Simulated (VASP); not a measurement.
# NiAsRh (P4/nmm) in VASP: a series of runs

NiAsRh is run at these levels: r2SCAN; tasks: single point.

Program: VASP 6.6.1. These are calculated values, not measurements. Logs are shortened: lines on timing, memory, paths and dates and some standing lists are left out, and cuts for length are marked.

**1. The cell of the first run**

Symmetry: P4/nmm, No. 129, tetragonal system. The conventional cell has a = 3.585 Å, b = 3.585 Å, c = 6.106 Å, α = 90.00°, β = 90.00°, γ = 90.00°. Ni (site symmetry -4m2) has 4 As at 2.36 Å and 4 Ni at 2.54 Å and 4 Rh at 2.84 Å within 3.1 Å. Within 3.1 Å of As (site symmetry 4mm) lie 4 Ni at 2.36 Å and 5 Rh at 2.37 to 2.62 Å. Rh (site symmetry 4mm) has 5 As at 2.37 to 2.62 Å and 4 Ni at 2.84 Å and 4 Rh at 3.05 Å within 3.1 Å.

**2. Single point, r2SCAN**

Contents of POSCAR:

```
NiAsRh
1.0
    3.5853445291      0.0000000000      0.0000000000
    0.0000000000      3.5853445291      0.0000000000
    0.0000000000      0.0000000000      6.1059897476
Ni As Rh
2 2 2
Direct
    0.0000000000      0.0000000000      0.0000000000
    0.5000000000      0.5000000000      0.0000000000
    0.0000000000      0.5000000000      0.2507524037
    0.5000000000      0.0000000000      0.7492475963
    0.0000000000      0.5000000000      0.6382784438
    0.5000000000      0.0000000000      0.3617215562
```

Contents of INCAR.step1:

```
PREC = Accurate
ENCUT = 520
ISMEAR = 0
SIGMA = 0.1
LREAL = F
LASPH = T
NELM = 100
NBANDS = 39
GGA = PE
ALGO = Normal
EDIFF = 1E-4
LWAVE = T
LCHARG = F
```

Contents of INCAR.step2:

```
PREC = Accurate
ENCUT = 520
EDIFF = 1E-6
ISMEAR = 0
SIGMA = 0.1
LREAL = F
LASPH = T
NELM = 100
ALGO = Normal
ISIF = 2
LWAVE = F
LCHARG = F
METAGGA = R2SCAN
LMIXTAU = T
NBANDS = 39
ISTART = 1
```

Contents of KPOINTS:

```
Automatic mesh
0
Gamma
  10 10 6
```

Potentials or basis: VASP PAW PBE potentials, release 64 (Ni, As, Rh_pv).

Run with:

```
cat potpaw_PBE.64/Ni/POTCAR potpaw_PBE.64/As/POTCAR potpaw_PBE.64/Rh_pv/POTCAR > POTCAR
cp INCAR.step1 INCAR
mpirun -np 1 vasp_std > vasp.out
cp INCAR.step2 INCAR
mpirun -np 1 vasp_std > vasp.out
```

OUTCAR:

```text
PREC = Accurate
   ENCUT = 520
   EDIFF = 1E-6
   ISMEAR = 0
   LREAL = F
   LASPH = T
   NELM = 100
   ISIF = 2
   METAGGA = R2SCAN
   ISTART = 1

 ion  position               nearest neighbor table
   1  0.000  0.000  0.000-   3 2.36   4 2.36   3 2.36   4 2.36   2 2.54   2 2.54   2 2.54   2 2.54
                             5 2.84   6 2.84   6 2.84   5 2.84
   2  0.500  0.500  0.000-   3 2.36   4 2.36   4 2.36   3 2.36   1 2.54   1 2.54   1 2.54   1 2.54
                             5 2.84   6 2.84   5 2.84   6 2.84
   3  0.000  0.500  0.251-   1 2.36   2 2.36   1 2.36   2 2.36   5 2.37   6 2.62   6 2.62   6 2.62
                             6 2.62
   4  0.500  0.000  0.749-   1 2.36   2 2.36   2 2.36   1 2.36   6 2.37   5 2.62   5 2.62   5 2.62
                             5 2.62
   5  0.000  0.500  0.638-   3 2.37   4 2.62   4 2.62   4 2.62   4 2.62   1 2.84   2 2.84   2 2.84
                             1 2.84   6 3.05   6 3.05   6 3.05   6 3.05
   6  0.500  0.000  0.362-   4 2.37   3 2.62   3 2.62   3 2.62   3 2.62   1 2.84   1 2.84   2 2.84
                             2 2.84   5 3.05   5 3.05   5 3.05   5 3.05

  LATTYP: Found a simple tetragonal cell.
 ALAT       =     3.5853445291
 C/A-ratio  =     1.7030412832

  Lattice vectors:

 A1 = (   3.5853445291,   0.0000000000,   0.0000000000)
 A2 = (   0.0000000000,   3.5853445291,   0.0000000000)
 A3 = (   0.0000000000,   0.0000000000,   6.1059897476)

Analysis of symmetry for initial positions (statically):
=====================================================================
 Subroutine PRICEL returns:
 Original cell was already a primitive cell.

 Routine SETGRP: Setting up the symmetry group for a
 simple tetragonal supercell.

 Subroutine GETGRP returns: Found 16 space group operations
 (whereof  8 operations were pure point group operations)
 out of a pool of 16 trial point group operations.

The static configuration has the point symmetry D_2d.
 The point group associated with its full space group is D_4h.

Analysis of symmetry for dynamics (positions and initial velocities):
=====================================================================
 Subroutine PRICEL returns:
 Original cell was already a primitive cell.

 Routine SETGRP: Setting up the symmetry group for a
 simple tetragonal supercell.

 Subroutine GETGRP returns: Found 16 space group operations
 (whereof  8 operations were pure point group operations)
 out of a pool of 16 trial point group operations.

The dynamic configuration has the point symmetry D_2d.
 The point group associated with its full space group is D_4h.

 Subroutine INISYM returns: Found 16 space group operations
 (whereof  8 operations are pure point group operations),
 and found     1 'primitive' translations

----------------------------------------------------------------------------------------

                                     Primitive cell

  volume of cell :      78.4906

  direct lattice vectors                    reciprocal lattice vectors
     3.585344529  0.000000000  0.000000000     0.278913224  0.000000000  0.000000000
     0.000000000  3.585344529  0.000000000     0.000000000  0.278913224  0.000000000
     0.000000000  0.000000000  6.105989748     0.000000000  0.000000000  0.163773613

  length of vectors
     3.585344529  3.585344529  6.105989748     0.278913224  0.278913224  0.163773613

  position of ions in fractional coordinates (direct lattice)
     0.000000000  0.000000000  0.000000000
     0.500000000  0.500000000  0.000000000
     0.000000000  0.500000000  0.250752404
     0.500000000  0.000000000  0.749247596
     0.000000000  0.500000000  0.638278444
     0.500000000  0.000000000  0.361721556

  ion indices of the primitive-cell ions
   primitive index   ion index
                 1           1
                 2           2
                 3           3
                 4           4
                 5           5
                 6           6

----------------------------------------------------------------------------------------

 KPOINTS: Automatic mesh

Automatic generation of k-mesh.
 Grid dimensions read from file:
 generate k-points for:   10   10    6

 Generating k-lattice:

  Cartesian coordinates                     Fractional coordinates (reciprocal lattice)
     0.027891322  0.000000000  0.000000000     0.100000000  0.000000000  0.000000000
     0.000000000  0.027891322  0.000000000     0.000000000  0.100000000  0.000000000
     0.000000000  0.000000000  0.027295602     0.000000000  0.000000000  0.166666667

  Length of vectors
     0.027891322  0.027891322  0.027295602

  Shift w.r.t. Gamma in fractional coordinates (k-lattice)
     0.000000000  0.000000000  0.000000000

 Subroutine IBZKPT returns following result:
 ===========================================

 Found     84 irreducible k-points:

 Following reciprocal coordinates:
            Coordinates               Weight
  0.000000  0.000000  0.000000      1.000000
  0.100000  0.000000  0.000000      4.000000
  0.200000  0.000000  0.000000      4.000000
  0.300000  0.000000  0.000000      4.000000
  0.400000  0.000000  0.000000      4.000000
  0.500000  0.000000  0.000000      2.000000
[... 16 lines left out ...]
  0.100000  0.000000  0.166667      8.000000
  0.200000  0.000000  0.166667      8.000000
 [... further k-points ...]
   k-points           NKPTS =     84   k-points in BZ     NKDIM =     84   number of bands    NBANDS=     39
   number of dos      NEDOS =    301   number of ions     NIONS =      6
   total plane-waves  NPLWV =  37632
   dimension x,y,z NGX =    28 NGY =   28 NGZ =   48
   dimension x,y,z NGXF=    56 NGYF=   56 NGZF=   96
   ions per type =               2   2   2
   NGX,Y,Z   is equivalent  to a cutoff of  12.98, 12.98, 13.07 a.u.
   NGXF,Y,Z  is equivalent  to a cutoff of  25.97, 25.97, 26.14 a.u.
 SYSTEM =  unknown system
   PREC   = accura    normal or accurate (medium, high low for compatibility)
   ISTART =      1    job   : 0-new  1-cont  2-samecut
   ICHARG =      0    charge: 1-file 2-atom 10-const
   ISPIN  =      1    spin polarized calculation?
   LNONCOLLINEAR =      F non collinear calculations
   LSORBIT =      F    spin-orbit coupling
   LASPH  =      T    aspherical Exc in radial PAW
   ENCUT  =  520.0 eV  38.22 Ry    6.18 a.u.   6.67  6.67 11.35*2*pi/ulx,y,z
   NELM   =    100;   NELMIN=  2; NELMDL=  0     # of ELM steps
   EDIFF  = 0.1E-05   stopping-criterion for ELM
   LREAL  =      F    real-space projection
   EDIFFG = 0.1E-04   stopping-criterion for IOM
   NSW    =      0    number of steps for IOM
   IBRION =     -1    ionic relax: 0-MD 1-quasi-New 2-CG
   NFREE  =      0    steps in history (QN), initial steepest desc. (CG)
   ISIF   =      2    stress and relaxation
   ISYM   =      2    0-nonsym 1-usesym 2-fastsym
   POTIM  = 0.5000    time-step for ionic-motion
   TEBEG  =    0.0;   TEEND  =   0.0 temperature during run
   PSTRESS=    0.0 pullay stress
   NELECT =      60.0000    total number of electrons
   NUPDOWN=      -1.0000    fix difference up-down
   EMIN   =  10.00;   EMAX   =-10.00  energy-range for DOS
   EFERMI =   0.00;   METHOD = LEGACY
   ISMEAR =     0;   SIGMA  =   0.10  broadening in eV -4-tet -1-fermi 0-gaus
   EFERMI_NEDOS =   21; number of points for ismear=-14 and -15
   IALGO  =     38    algorithm
   IMIX   =      4    mixing-type and parameters
     AMIX     =   0.40;   BMIX     =  1.00
     AMIX_MAG =   1.60;   BMIX_MAG =  1.00
  volume/ion in A,a.u.               =      13.08        88.28
  Fermi-wavevector in a.u.,A,eV,Ry     =   1.496876  2.828686 30.485747  2.240639
  Thomas-Fermi vector in A             =   2.608837
   LORBIT       =      0    0 simple, 1 ext, 2 COOP (PROOUT), +10 PAW based schemes
   METAGGA = R2SCAN    functional components
   LHFCALC =     F    Hartree Fock is set to
   AEXX    =    0.0000 exact exchange contribution
   IVDW    =     0    specifies the selected vdW correction
   LEPSILON=     F    determine dielectric tensor
   LRPA    =     F    only Hartree local field effects (RPA)
 non-spin polarized calculation
 Gauss-broadening in eV      SIGMA  =   0.10
  energy-cutoff  :      520.00
  volume of cell :       78.49
 maximum number of plane-waves:      2150
 NGX is ok and might be reduce to    28
   NGX = 13   NGY = 13   NGZ = 23

 number of electron      60.0000040 magnetization

 Free energy of the ion-electron system (eV)
  ---------------------------------------------------
  ext. energy  EPLUGINS =         0.00000000
  ---------------------------------------------------
  free energy    TOTEN  =      -104.19793475 eV

  energy without entropy =     -104.19517445  energy(sigma->0) =     -104.19655460

 E-fermi :  10.3703     XC(G=0): -13.8526

 val. band max:       10.3286580298   @ k =   0.1000   0.0000   0.1667
 cond. band min:      10.3927685245   @ k =   0.2000   0.1000   0.5000
 fundamental gap:      0.0641104947
 Fermi energy:        10.3703341137

 k-point     1 :       0.0000    0.0000    0.0000
  band No.  band energies     occupation
      1     -37.5656      2.00000
      2     -37.5124      2.00000
      3     -37.3691      2.00000
      4     -37.3691      2.00000
      5     -37.3005      2.00000
      6     -37.3005      2.00000
[... 31 lines left out ...]
     38      17.4527      0.00000
     39      17.4691      0.00000

 k-point     2 :       0.1000    0.0000    0.0000
  band No.  band energies     occupation
      1     -37.5649      2.00000
      2     -37.5149      2.00000
      3     -37.3678      2.00000
      4     -37.3672      2.00000
      5     -37.3033      2.00000
      6     -37.3019      2.00000
[... 913 lines left out ...]
     38      17.6927      0.00000
     39      17.9875      0.00000

 k-point    24 :       0.2000    0.0000    0.1667
  band No.  band energies     occupation
      1     -37.5627      2.00000
      2     -37.5217      2.00000
      3     -37.3643      2.00000
      4     -37.3617      2.00000
      5     -37.3108      2.00000
      6     -37.3062      2.00000
[... 31 lines left out ...]
     38      18.2352      0.00000
     39      18.2875      0.00000

 [... further k-points ...]

------------------------ aborting loop because EDIFF is reached ----------------------------------------

  FORCE on cell =-STRESS in cart. coord.  units (eV):
  Direction    XX          YY          ZZ          XY          YZ          ZX
  --------------------------------------------------------------------------------------
  -------------------------------------------------------------------------------------
  Total        0.1878633      0.1878633      0.2237441      0.0000000     -0.0000000      0.0000000
  in kB        3.8347288      3.8347288      4.5671397      0.0000000     -0.0000000      0.0000000
  external PRESSURE =       4.0788658 kB  Pullay stress =       0.0000000 kB

 VOLUME and BASIS-vectors are now :
 -----------------------------------------------------------------------------
  energy-cutoff  :      520.00
  volume of cell :       78.49
      direct lattice vectors                 reciprocal lattice vectors
     3.585344529  0.000000000  0.000000000     0.278913224  0.000000000  0.000000000
     0.000000000  3.585344529  0.000000000     0.000000000  0.278913224  0.000000000
     0.000000000  0.000000000  6.105989748     0.000000000  0.000000000  0.163773613

 POSITION                                       TOTAL-FORCE (eV/Angst)
 -----------------------------------------------------------------------------------
      0.00000      0.00000      0.00000         0.000000     -0.000000      0.000000
      1.79267      1.79267      0.00000        -0.000000      0.000000      0.000000
      0.00000      1.79267      1.53109        -0.000000     -0.000000     -0.004282
      1.79267      0.00000      4.57490         0.000000     -0.000000      0.004282
      0.00000      1.79267      3.89732        -0.000000     -0.000000     -0.001879
      1.79267      0.00000      2.20867         0.000000     -0.000000      0.001879
 -----------------------------------------------------------------------------------
    total drift:                                0.000000      0.000000      0.000000

  FREE ENERGIE OF THE ION-ELECTRON SYSTEM (eV)
  ---------------------------------------------------
  free  energy   TOTEN  =      -104.1979347463 eV

  energy  without entropy=     -104.1951744458  energy(sigma->0) =     -104.19655460
```

Run time: 9.1 min. Hardware: 1 thread of AMD EPYC 9R45 (Zen 5), shared host; peak memory 0.34 GiB.

Results:

```yaml
Free_energy: -104.1979 eV
Pressure: 0.4 GPa
Largest_force: 0.004 eV/Å
Band_gap_on_the_k_mesh: zero (bands 30 and 31 overlap by 1.52 eV)
```

Forces in eV/Å, atoms in the order of the input:
```
Ni   0.000  0.000  0.000
Ni   0.000  0.000  0.000
As   0.000  0.000 -0.004
As   0.000  0.000  0.004
Rh   0.000  0.000 -0.002
Rh   0.000  0.000  0.002
```

Caveat: the PAW data sets were made with another functional, which shifts forces and pressure a little.

**3. Single point, r2SCAN**

POSCAR is that of step 2.

Contents of INCAR.step1:

```
  PREC = Accurate
  ENCUT = 520
  ISMEAR = -5
  SIGMA = 0.1
  LREAL = False
  LASPH = True
  NELM = 100
  LMAXMIX = 4
  NBANDS = 39
  GGA = PE
  ALGO = Normal
  EDIFF = 1E-4
  LWAVE = True
  LCHARG = False
```

Contents of INCAR.step2:

```
  PREC = Accurate
  ENCUT = 520
  EDIFF = 1E-6
  ISMEAR = 0
  SIGMA = 0.1
  LREAL = False
  LASPH = True
  NELM = 100
  ALGO = Normal
  ISIF = 2
  LWAVE = False
  LCHARG = False
  LMAXMIX = 4
  METAGGA = R2SCAN
  LMIXTAU = True
  LORBIT = 11
  NBANDS = 39
  ISTART = 1
```

KPOINTS is that of step 2.

Potentials or basis: VASP PAW PBE potentials, release 64 (Ni, As, Rh_pv).

Run with:

```
cat potpaw_PBE.64/Ni/POTCAR potpaw_PBE.64/As/POTCAR potpaw_PBE.64/Rh_pv/POTCAR > POTCAR
cp INCAR.step1 INCAR
mpirun -np 1 vasp_std > vasp.out
cp INCAR.step2 INCAR
mpirun -np 1 vasp_std > vasp.out
```

OUTCAR:

```text
PREC = Accurate
   ENCUT = 520
   EDIFF = 1E-6
   ISMEAR = 0
   LREAL = False
   LASPH = True
   NELM = 100
   ISIF = 2
   METAGGA = R2SCAN
   LORBIT = 11
   ISTART = 1

 ion  position               nearest neighbor table
   1  0.000  0.000  0.000-   3 2.36   4 2.36   3 2.36   4 2.36   2 2.54   2 2.54   2 2.54   2 2.54
                             5 2.84   6 2.84   6 2.84   5 2.84
   2  0.500  0.500  0.000-   3 2.36   4 2.36   4 2.36   3 2.36   1 2.54   1 2.54   1 2.54   1 2.54
                             5 2.84   6 2.84   5 2.84   6 2.84
   3  0.000  0.500  0.251-   1 2.36   2 2.36   1 2.36   2 2.36   5 2.37   6 2.62   6 2.62   6 2.62
                             6 2.62
   4  0.500  0.000  0.749-   1 2.36   2 2.36   2 2.36   1 2.36   6 2.37   5 2.62   5 2.62   5 2.62
                             5 2.62
   5  0.000  0.500  0.638-   3 2.37   4 2.62   4 2.62   4 2.62   4 2.62   1 2.84   2 2.84   2 2.84
                             1 2.84   6 3.05   6 3.05   6 3.05   6 3.05
   6  0.500  0.000  0.362-   4 2.37   3 2.62   3 2.62   3 2.62   3 2.62   1 2.84   1 2.84   2 2.84
                             2 2.84   5 3.05   5 3.05   5 3.05   5 3.05

  LATTYP: Found a simple tetragonal cell.
 ALAT       =     3.5853445291
 C/A-ratio  =     1.7030412832

  Lattice vectors:
[... 1208 lines left out ...]

  FORCE on cell =-STRESS in cart. coord.  units (eV):
  Direction    XX          YY          ZZ          XY          YZ          ZX
  --------------------------------------------------------------------------------------
  -------------------------------------------------------------------------------------
  Total        0.1807726      0.1807726      0.2177030      0.0000000      0.0000000      0.0000000
  in kB        3.6899915      3.6899915      4.4438266      0.0000000      0.0000000      0.0000000
  external PRESSURE =       3.9412699 kB  Pullay stress =       0.0000000 kB

 VOLUME and BASIS-vectors are now :
 -----------------------------------------------------------------------------
  energy-cutoff  :      520.00
  volume of cell :       78.49
      direct lattice vectors                 reciprocal lattice vectors
     3.585344529  0.000000000  0.000000000     0.278913224  0.000000000  0.000000000
     0.000000000  3.585344529  0.000000000     0.000000000  0.278913224  0.000000000
     0.000000000  0.000000000  6.105989748     0.000000000  0.000000000  0.163773613

 POSITION                                       TOTAL-FORCE (eV/Angst)
 -----------------------------------------------------------------------------------
      0.00000      0.00000      0.00000        -0.000000     -0.000000      0.000000
      1.79267      1.79267      0.00000        -0.000000      0.000000      0.000000
      0.00000      1.79267      1.53109        -0.000000     -0.000000     -0.004115
      1.79267      0.00000      4.57490        -0.000000      0.000000      0.004115
      0.00000      1.79267      3.89732        -0.000000     -0.000000     -0.001625
      1.79267      0.00000      2.20867         0.000000      0.000000      0.001625
 -----------------------------------------------------------------------------------
    total drift:                                0.000000      0.000000      0.000000

  FREE ENERGIE OF THE ION-ELECTRON SYSTEM (eV)
  ---------------------------------------------------
  free  energy   TOTEN  =      -104.1979344378 eV

  energy  without entropy=     -104.1951744830  energy(sigma->0) =     -104.19655446

 total charge

# of ion       s       p       d       tot
------------------------------------------
    1        0.441   0.575   8.535   9.551
    2        0.441   0.575   8.535   9.551
    3        1.172   1.548   0.150   2.871
    4        1.172   1.548   0.150   2.871
    5        0.288   6.233   7.358  13.879
    6        0.288   6.233   7.358  13.879
--------------------------------------------------
tot          3.803  16.710  32.087  52.600
```

OUTCAR.step1:

```text
PREC = Accurate
   ENCUT = 520
   ISMEAR = -5
   LREAL = False
   LASPH = True
   NELM = 100
[... 1255 lines left out ...]
      1.79267      0.00000      4.57490        -0.000000     -0.000000     -0.128729
      0.00000      1.79267      3.89732        -0.000000     -0.000000      0.031573
      1.79267      0.00000      2.20867         0.000000     -0.000000     -0.031573
 -----------------------------------------------------------------------------------
    total drift:                                0.000000      0.000000      0.000000

  FREE ENERGIE OF THE ION-ELECTRON SYSTEM (eV)
  ---------------------------------------------------
  free  energy   TOTEN  =       -37.1448829740 eV

  energy  without entropy=      -37.1448829740  energy(sigma->0) =      -37.14488297
```

Wall time 9.5 min (1 thread of AMD EPYC 9R45 (Zen 5), shared host); peak memory 0.33 GiB.

Results:

| Property | Result |
| --- | --- |
| Free energy | -104.1979 eV |
| Pressure | 0.4 GPa |
| Largest force | 0.004 eV/Å |
| Band gap on the k mesh | zero (bands 30 and 31 overlap by 1.52 eV) |
| Valence electrons inside the program's atomic spheres | Ni 9.55; As 2.87; Rh 13.88 |

Forces in eV/Å, atoms in the order of the input:
```
Ni   0.000  0.000  0.000
Ni   0.000  0.000  0.000
As   0.000  0.000 -0.004
As   0.000  0.000  0.004
Rh   0.000  0.000 -0.002
Rh   0.000  0.000  0.002
```

Levels at points of the mesh, in eV from the Fermi level:
```tsv
k point	band 27	band 28	band 29	band 30	band 31	band 32	band 33	band 34
(0.00, 0.00, 0.00)	-1.17	-1.14	-1.02	-1.02	-0.49	2.61	2.61	2.75
(0.50, 0.00, 0.00)	-1.31	-1.31	-0.90	-0.90	0.57	0.57	3.37	3.37
(0.50, 0.50, 0.00)	-1.17	-1.17	-0.38	-0.38	0.93	0.93	1.26	1.26
(0.00, 0.00, 0.50)	-1.14	-1.07	-0.49	1.03	1.03	1.47	1.47	2.40
(0.50, 0.00, 0.50)	-1.16	-1.16	-0.92	-0.92	1.72	1.72	3.47	3.47
(0.50, 0.50, 0.50)	-1.15	-1.15	-0.81	-0.81	1.02	1.02	1.10	1.10
```

Caveat: the PAW data sets were made with another functional, which shifts forces and pressure a little.

The gap in the log of VASP goes by the Fermi energy; the results here count the filled bands.